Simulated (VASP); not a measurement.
# TiNb3 (Immm) in VASP: single point with PBE

Aim: the single point of TiNb3 with PBE.

All numbers are computed with VASP 6.6.1; they aren't measurements. Logs are shortened: lines on timing, memory, paths and dates and some standing lists are left out, and cuts for length are marked.

## (1) The cell of the first run

Symmetry: Immm, No. 71, orthorhombic system. The conventional cell has a = 3.225 Å, b = 4.503 Å, c = 8.565 Å, α = 90.00°, β = 90.00°, γ = 90.00°. Ti (site symmetry mmm) is surrounded by 12 Nb at 2.77 to 3.01 Å. Nb (site symmetry mm2) has 2 Nb at 2.38 Å as nearest neighbours. Around Nb (site symmetry mmm) lie 4 Nb at 2.38 Å.

The cell comes from a database or a generator and needn't be the stable form of this composition.

## (2) Single point, PBE (Mo replaced by Nb, lengths x 1.029, strained and moved within the space group)

INCAR

```
SYSTEM = TiNb3
PREC = Accurate
ENCUT = 520
EDIFF = 1E-6
ISMEAR = 0
SIGMA = 0.1
LREAL = .FALSE.
LASPH = .TRUE.
NELM = 100
ALGO = Normal
ISIF = 2
LWAVE = .FALSE.
LCHARG = .FALSE.
GGA = PE
NBANDS = 34
```

KPOINTS

```
Automatic mesh
0
G
  6 6 6
  0 0 0
```

POSCAR

```
TiNb3
1.0
   -1.6122826450      2.2515834628      4.2823051803
    1.6122826450     -2.2515834628      4.2823051803
    1.6122826450      2.2515834628     -4.2823051803
Ti Nb
1 3
Direct
    0.5000000000      0.0000000000      0.5000000000
    0.7960933820      0.7960933820      0.0000000000
    0.2039066180      0.2039066180      0.0000000000
    0.0000000000      0.5000000000      0.5000000000
```

Potentials or basis: VASP PAW PBE potentials, release 64 (Ti_sv, Nb_sv).

Command:

```bash
$ cat potpaw_PBE.64/Ti_sv/POTCAR potpaw_PBE.64/Nb_sv/POTCAR > POTCAR
$ mpirun -np 1 vasp_std > vasp.out
```

OUTCAR:

```text
SYSTEM = TiNb3
   PREC = Accurate
   ENCUT = 520
   EDIFF = 1E-6
   ISMEAR = 0
   LREAL = .FALSE.
   LASPH = .TRUE.
   NELM = 100
   ISIF = 2
   GGA = PE

 ion  position               nearest neighbor table
   1  0.500  0.000  0.500-   4 2.77   4 2.77   4 2.77   4 2.77   2 2.85   3 2.85   2 2.85   3 2.85

   2  0.796  0.796  0.000-   4 2.38   4 2.38   1 2.85   1 2.85   3 2.88   3 2.88   3 2.88   3 2.88

   3  0.204  0.204  0.000-   4 2.38   4 2.38   1 2.85   1 2.85   2 2.88   2 2.88   2 2.88   2 2.88

   4  0.000  0.500  0.500-   3 2.38   2 2.38   3 2.38   2 2.38   1 2.77   1 2.77   1 2.77   1 2.77

  LATTYP: Found a body centered orthorhombic cell.
 ALAT       =     3.2245652900
 B/A-ratio  =     1.3965190718
 C/A-ratio  =     2.6560511543

  Lattice vectors:

 A1 = (  -1.6122826450,   2.2515834628,   4.2823051803)
 A2 = (   1.6122826450,  -2.2515834628,   4.2823051803)
 A3 = (   1.6122826450,   2.2515834628,  -4.2823051803)

Analysis of symmetry for initial positions (statically):
=====================================================================
 Subroutine PRICEL returns:
 Original cell was already a primitive cell.

 Routine SETGRP: Setting up the symmetry group for a
 body centered orthorhombic supercell.

 Subroutine GETGRP returns: Found  8 space group operations
 (whereof  8 operations were pure point group operations)
 out of a pool of  8 trial point group operations.

The static configuration has the point symmetry D_2h.

Analysis of symmetry for dynamics (positions and initial velocities):
=====================================================================
 Subroutine PRICEL returns:
 Original cell was already a primitive cell.

 Routine SETGRP: Setting up the symmetry group for a
 body centered orthorhombic supercell.

 Subroutine GETGRP returns: Found  8 space group operations
 (whereof  8 operations were pure point group operations)
 out of a pool of  8 trial point group operations.

The dynamic configuration has the point symmetry D_2h.

 Subroutine INISYM returns: Found  8 space group operations
 (whereof  8 operations are pure point group operations),
 and found     1 'primitive' translations

----------------------------------------------------------------------------------------

                                     Primitive cell

  volume of cell :      62.1823

  direct lattice vectors                    reciprocal lattice vectors
    -1.612282645  2.251583463  4.282305180     0.000000000  0.222065941  0.116759544
     1.612282645 -2.251583463  4.282305180     0.310119322  0.000000000  0.116759544
     1.612282645  2.251583463 -4.282305180     0.310119322  0.222065941  0.000000000

  length of vectors
     5.099727549  5.099727549  5.099727549     0.250890560  0.331371068  0.381427943

  position of ions in fractional coordinates (direct lattice)
     0.500000000  0.000000000  0.500000000
     0.796093382  0.796093382  0.000000000
     0.203906618  0.203906618  0.000000000
     0.000000000  0.500000000  0.500000000

  ion indices of the primitive-cell ions
   primitive index   ion index
                 1           1
                 2           2
                 3           3
                 4           4

----------------------------------------------------------------------------------------

 KPOINTS: Automatic mesh

Automatic generation of k-mesh.
 Grid dimensions read from file:
 generate k-points for:    6    6    6

 Generating k-lattice:

  Cartesian coordinates                     Fractional coordinates (reciprocal lattice)
     0.000000000  0.037010990  0.019459924     0.166666667 -0.000000000  0.000000000
     0.051686554  0.000000000  0.019459924     0.000000000  0.166666667  0.000000000
     0.051686554  0.037010990  0.000000000     0.000000000 -0.000000000  0.166666667

  Length of vectors
     0.041815093  0.055228511  0.063571324

  Shift w.r.t. Gamma in fractional coordinates (k-lattice)
     0.000000000  0.000000000  0.000000000

 Subroutine IBZKPT returns following result:
 ===========================================

 Found     46 irreducible k-points:

 Following reciprocal coordinates:
            Coordinates               Weight
  0.000000  0.000000  0.000000      1.000000
  0.166667  0.000000 -0.000000      4.000000
  0.333333  0.000000 -0.000000      4.000000
  0.500000  0.000000 -0.000000      2.000000
  0.000000  0.166667 -0.000000      4.000000
  0.166667  0.166667 -0.000000      8.000000
[... 16 lines left out ...]
 -0.166667  0.166667  0.166667      2.000000
  0.166667  0.333333  0.166667      4.000000
 [... further k-points ...]
   k-points           NKPTS =     46   k-points in BZ     NKDIM =     46   number of bands    NBANDS=     34
   number of dos      NEDOS =    301   number of ions     NIONS =      4
   total plane-waves  NPLWV =  64000
   dimension x,y,z NGX =    40 NGY =   40 NGZ =   40
   dimension x,y,z NGXF=    80 NGYF=   80 NGZF=   80
   ions per type =               1   3
   NGX,Y,Z   is equivalent  to a cutoff of  13.04, 13.04, 13.04 a.u.
   NGXF,Y,Z  is equivalent  to a cutoff of  26.08, 26.08, 26.08 a.u.
 SYSTEM =  TiNb3
   PREC   = accura    normal or accurate (medium, high low for compatibility)
   ISTART =      0    job   : 0-new  1-cont  2-samecut
   ICHARG =      2    charge: 1-file 2-atom 10-const
   ISPIN  =      1    spin polarized calculation?
   LNONCOLLINEAR =      F non collinear calculations
   LSORBIT =      F    spin-orbit coupling
   LASPH  =      T    aspherical Exc in radial PAW
   ENCUT  =  520.0 eV  38.22 Ry    6.18 a.u.   9.48  9.48  9.48*2*pi/ulx,y,z
   NELM   =    100;   NELMIN=  2; NELMDL= -5     # of ELM steps
   EDIFF  = 0.1E-05   stopping-criterion for ELM
   LREAL  =      F    real-space projection
   EDIFFG = 0.1E-04   stopping-criterion for IOM
   NSW    =      0    number of steps for IOM
   IBRION =     -1    ionic relax: 0-MD 1-quasi-New 2-CG
   NFREE  =      0    steps in history (QN), initial steepest desc. (CG)
   ISIF   =      2    stress and relaxation
   ISYM   =      2    0-nonsym 1-usesym 2-fastsym
   POTIM  = 0.5000    time-step for ionic-motion
   TEBEG  =    0.0;   TEEND  =   0.0 temperature during run
   PSTRESS=    0.0 pullay stress
   NELECT =      51.0000    total number of electrons
   NUPDOWN=      -1.0000    fix difference up-down
   EMIN   =  10.00;   EMAX   =-10.00  energy-range for DOS
   EFERMI =   0.00;   METHOD = LEGACY
   ISMEAR =     0;   SIGMA  =   0.10  broadening in eV -4-tet -1-fermi 0-gaus
   EFERMI_NEDOS =   21; number of points for ismear=-14 and -15
   IALGO  =     38    algorithm
   IMIX   =      4    mixing-type and parameters
     AMIX     =   0.40;   BMIX     =  1.00
     AMIX_MAG =   1.60;   BMIX_MAG =  1.00
  volume/ion in A,a.u.               =      15.55       104.91
  Fermi-wavevector in a.u.,A,eV,Ry     =   1.532413  2.895841 31.950437  2.348291
  Thomas-Fermi vector in A             =   2.639623
   LORBIT       =      0    0 simple, 1 ext, 2 COOP (PROOUT), +10 PAW based schemes
   GGA     = PE    functional components
   LHFCALC =     F    Hartree Fock is set to
   AEXX    =    0.0000 exact exchange contribution
   IVDW    =     0    specifies the selected vdW correction
   LEPSILON=     F    determine dielectric tensor
   LRPA    =     F    only Hartree local field effects (RPA)
 non-spin polarized calculation
 Gauss-broadening in eV      SIGMA  =   0.10
  energy-cutoff  :      520.00
  volume of cell :       62.18
 maximum number of plane-waves:      1690
 NGX is ok and might be reduce to    40
   NGX = 19   NGY = 19   NGZ = 19

 number of electron      50.9999999 magnetization

 Free energy of the ion-electron system (eV)
  ---------------------------------------------------
  ext. energy  EPLUGINS =         0.00000000
  ---------------------------------------------------
  free energy    TOTEN  =       -35.67062285 eV

  energy without entropy =      -35.65361164  energy(sigma->0) =      -35.66211725

 E-fermi :  12.3980     XC(G=0): -12.9034

 val. band max:       12.3921304271   @ k =   0.3333   0.3333   0.1667
 cond. band min:      12.3990347343   @ k =  -0.1667  -0.1667   0.1667
 fundamental gap:      0.0069043072
 Fermi energy:        12.3979574742

 k-point     1 :       0.0000    0.0000    0.0000
  band No.  band energies     occupation
      1     -44.0626      2.00000
      2     -42.0819      2.00000
      3     -41.5755      2.00000
      4     -40.9615      2.00000
      5     -20.4239      2.00000
      6     -20.4024      2.00000
[... 26 lines left out ...]
     33      16.4772      0.00000
     34      17.0254      0.00000

 k-point     2 :       0.1667    0.0000   -0.0000
  band No.  band energies     occupation
      1     -44.0608      2.00000
      2     -42.0686      2.00000
      3     -41.5980      2.00000
      4     -40.9557      2.00000
      5     -20.4057      2.00000
      6     -20.3958      2.00000
[... 26 lines left out ...]
     33      16.2679      0.00000
     34      16.5699      0.00000

 k-point     3 :       0.3333    0.0000   -0.0000
  band No.  band energies     occupation
      1     -44.0573      2.00000
      2     -42.0374      2.00000
      3     -41.6468      2.00000
      4     -40.9447      2.00000
      5     -20.3855      2.00000
      6     -20.3574      2.00000
[... 26 lines left out ...]
     33      15.7260      0.00000
     34      15.7818      0.00000

 k-point     4 :       0.5000    0.0000   -0.0000
  band No.  band energies     occupation
      1     -44.0555      2.00000
      2     -42.0186      2.00000
      3     -41.6741      2.00000
      4     -40.9395      2.00000
      5     -20.3786      2.00000
      6     -20.3300      2.00000
[... 26 lines left out ...]
     33      15.9811      0.00000
     34      16.0984      0.00000

 k-point     5 :       0.0000    0.1667   -0.0000
  band No.  band energies     occupation
      1     -44.0579      2.00000
      2     -42.0057      2.00000
      3     -41.5878      2.00000
      4     -41.0107      2.00000
      5     -20.4027      2.00000
      6     -20.3804      2.00000
[... 621 lines left out ...]
 k-point    22 :       0.3333    0.1667    0.1667
  band No.  band energies     occupation
      1     -44.0459      2.00000
      2     -41.7824      2.00000
      3     -41.6458      2.00000
      4     -41.1505      2.00000
      5     -20.4682      2.00000
      6     -20.4609      2.00000
[... 26 lines left out ...]
     33      16.2108      0.00000
     34      16.6666      0.00000

 k-point    23 :      -0.1667    0.1667    0.1667
  band No.  band energies     occupation
      1     -44.0490      2.00000
      2     -41.8260      2.00000
      3     -41.5966      2.00000
      4     -41.1513      2.00000
      5     -20.4415      2.00000
      6     -20.3554      2.00000
[... 26 lines left out ...]
     33      16.1126      0.00000
     34      16.1771      0.00000

 k-point    24 :       0.1667    0.3333    0.1667
  band No.  band energies     occupation
      1     -44.0431      2.00000
      2     -41.6500      2.00000
      3     -41.6365      2.00000
      4     -41.2743      2.00000
      5     -20.5017      2.00000
      6     -20.4648      2.00000
[... 26 lines left out ...]
     33      16.0914      0.00000
     34      16.3588      0.00000

 [... further k-points ...]

------------------------ aborting loop because EDIFF is reached ----------------------------------------

  FORCE on cell =-STRESS in cart. coord.  units (eV):
  Direction    XX          YY          ZZ          XY          YZ          ZX
  --------------------------------------------------------------------------------------
  -------------------------------------------------------------------------------------
  Total       16.5576773     10.3540479     19.0964105      0.0000000      0.0000000      0.0000000
  in kB      426.6219169    266.7803974    492.0344246      0.0000000      0.0000000      0.0000000
  external PRESSURE =     395.1455797 kB  Pullay stress =       0.0000000 kB

 VOLUME and BASIS-vectors are now :
 -----------------------------------------------------------------------------
  energy-cutoff  :      520.00
  volume of cell :       62.18
      direct lattice vectors                 reciprocal lattice vectors
    -1.612282645  2.251583463  4.282305180     0.000000000  0.222065941  0.116759544
     1.612282645 -2.251583463  4.282305180     0.310119322  0.000000000  0.116759544
     1.612282645  2.251583463 -4.282305180     0.310119322  0.222065941  0.000000000

 POSITION                                       TOTAL-FORCE (eV/Angst)
 -----------------------------------------------------------------------------------
      0.00000      2.25158      0.00000        -0.000000      0.000000      0.000000
      0.00000      0.00000      6.81823         0.000000      0.000000     -6.105124
      0.00000      0.00000      1.74638         0.000000     -0.000000      6.105124
      1.61228      0.00000      0.00000        -0.000000      0.000000     -0.000000
 -----------------------------------------------------------------------------------
    total drift:                                0.000000     -0.000000      0.000000

  FREE ENERGIE OF THE ION-ELECTRON SYSTEM (eV)
  ---------------------------------------------------
  free  energy   TOTEN  =       -35.6706228476 eV

  energy  without entropy=      -35.6536116424  energy(sigma->0) =      -35.66211725
```

It took 3.3 min on 1 thread of AMD EPYC 7R43 (Zen 3), shared host; peak memory 0.24 GiB.

What came out:

```yaml
Free_energy: -35.6706 eV
Pressure: 39.5 GPa
Largest_force: 6.105 eV/Å
Band_gap_on_the_k_mesh: none (metal or under the smearing width)
```

Forces on the atoms (eV/Å):
```
Ti   0.000  0.000  0.000
Nb   0.000  0.000 -6.105
Nb   0.000  0.000  6.105
Nb   0.000  0.000  0.000
```

Caveat: the k mesh is coarse (spacing up to 0.40 Å⁻¹), so the values aren't converged; so large a pressure means that the cell lies far from this level's equilibrium, or that cutoff or potentials fall short; forces of over 1 eV/Å show positions far from the minimum, so gaps and moduli don't describe the material at rest.
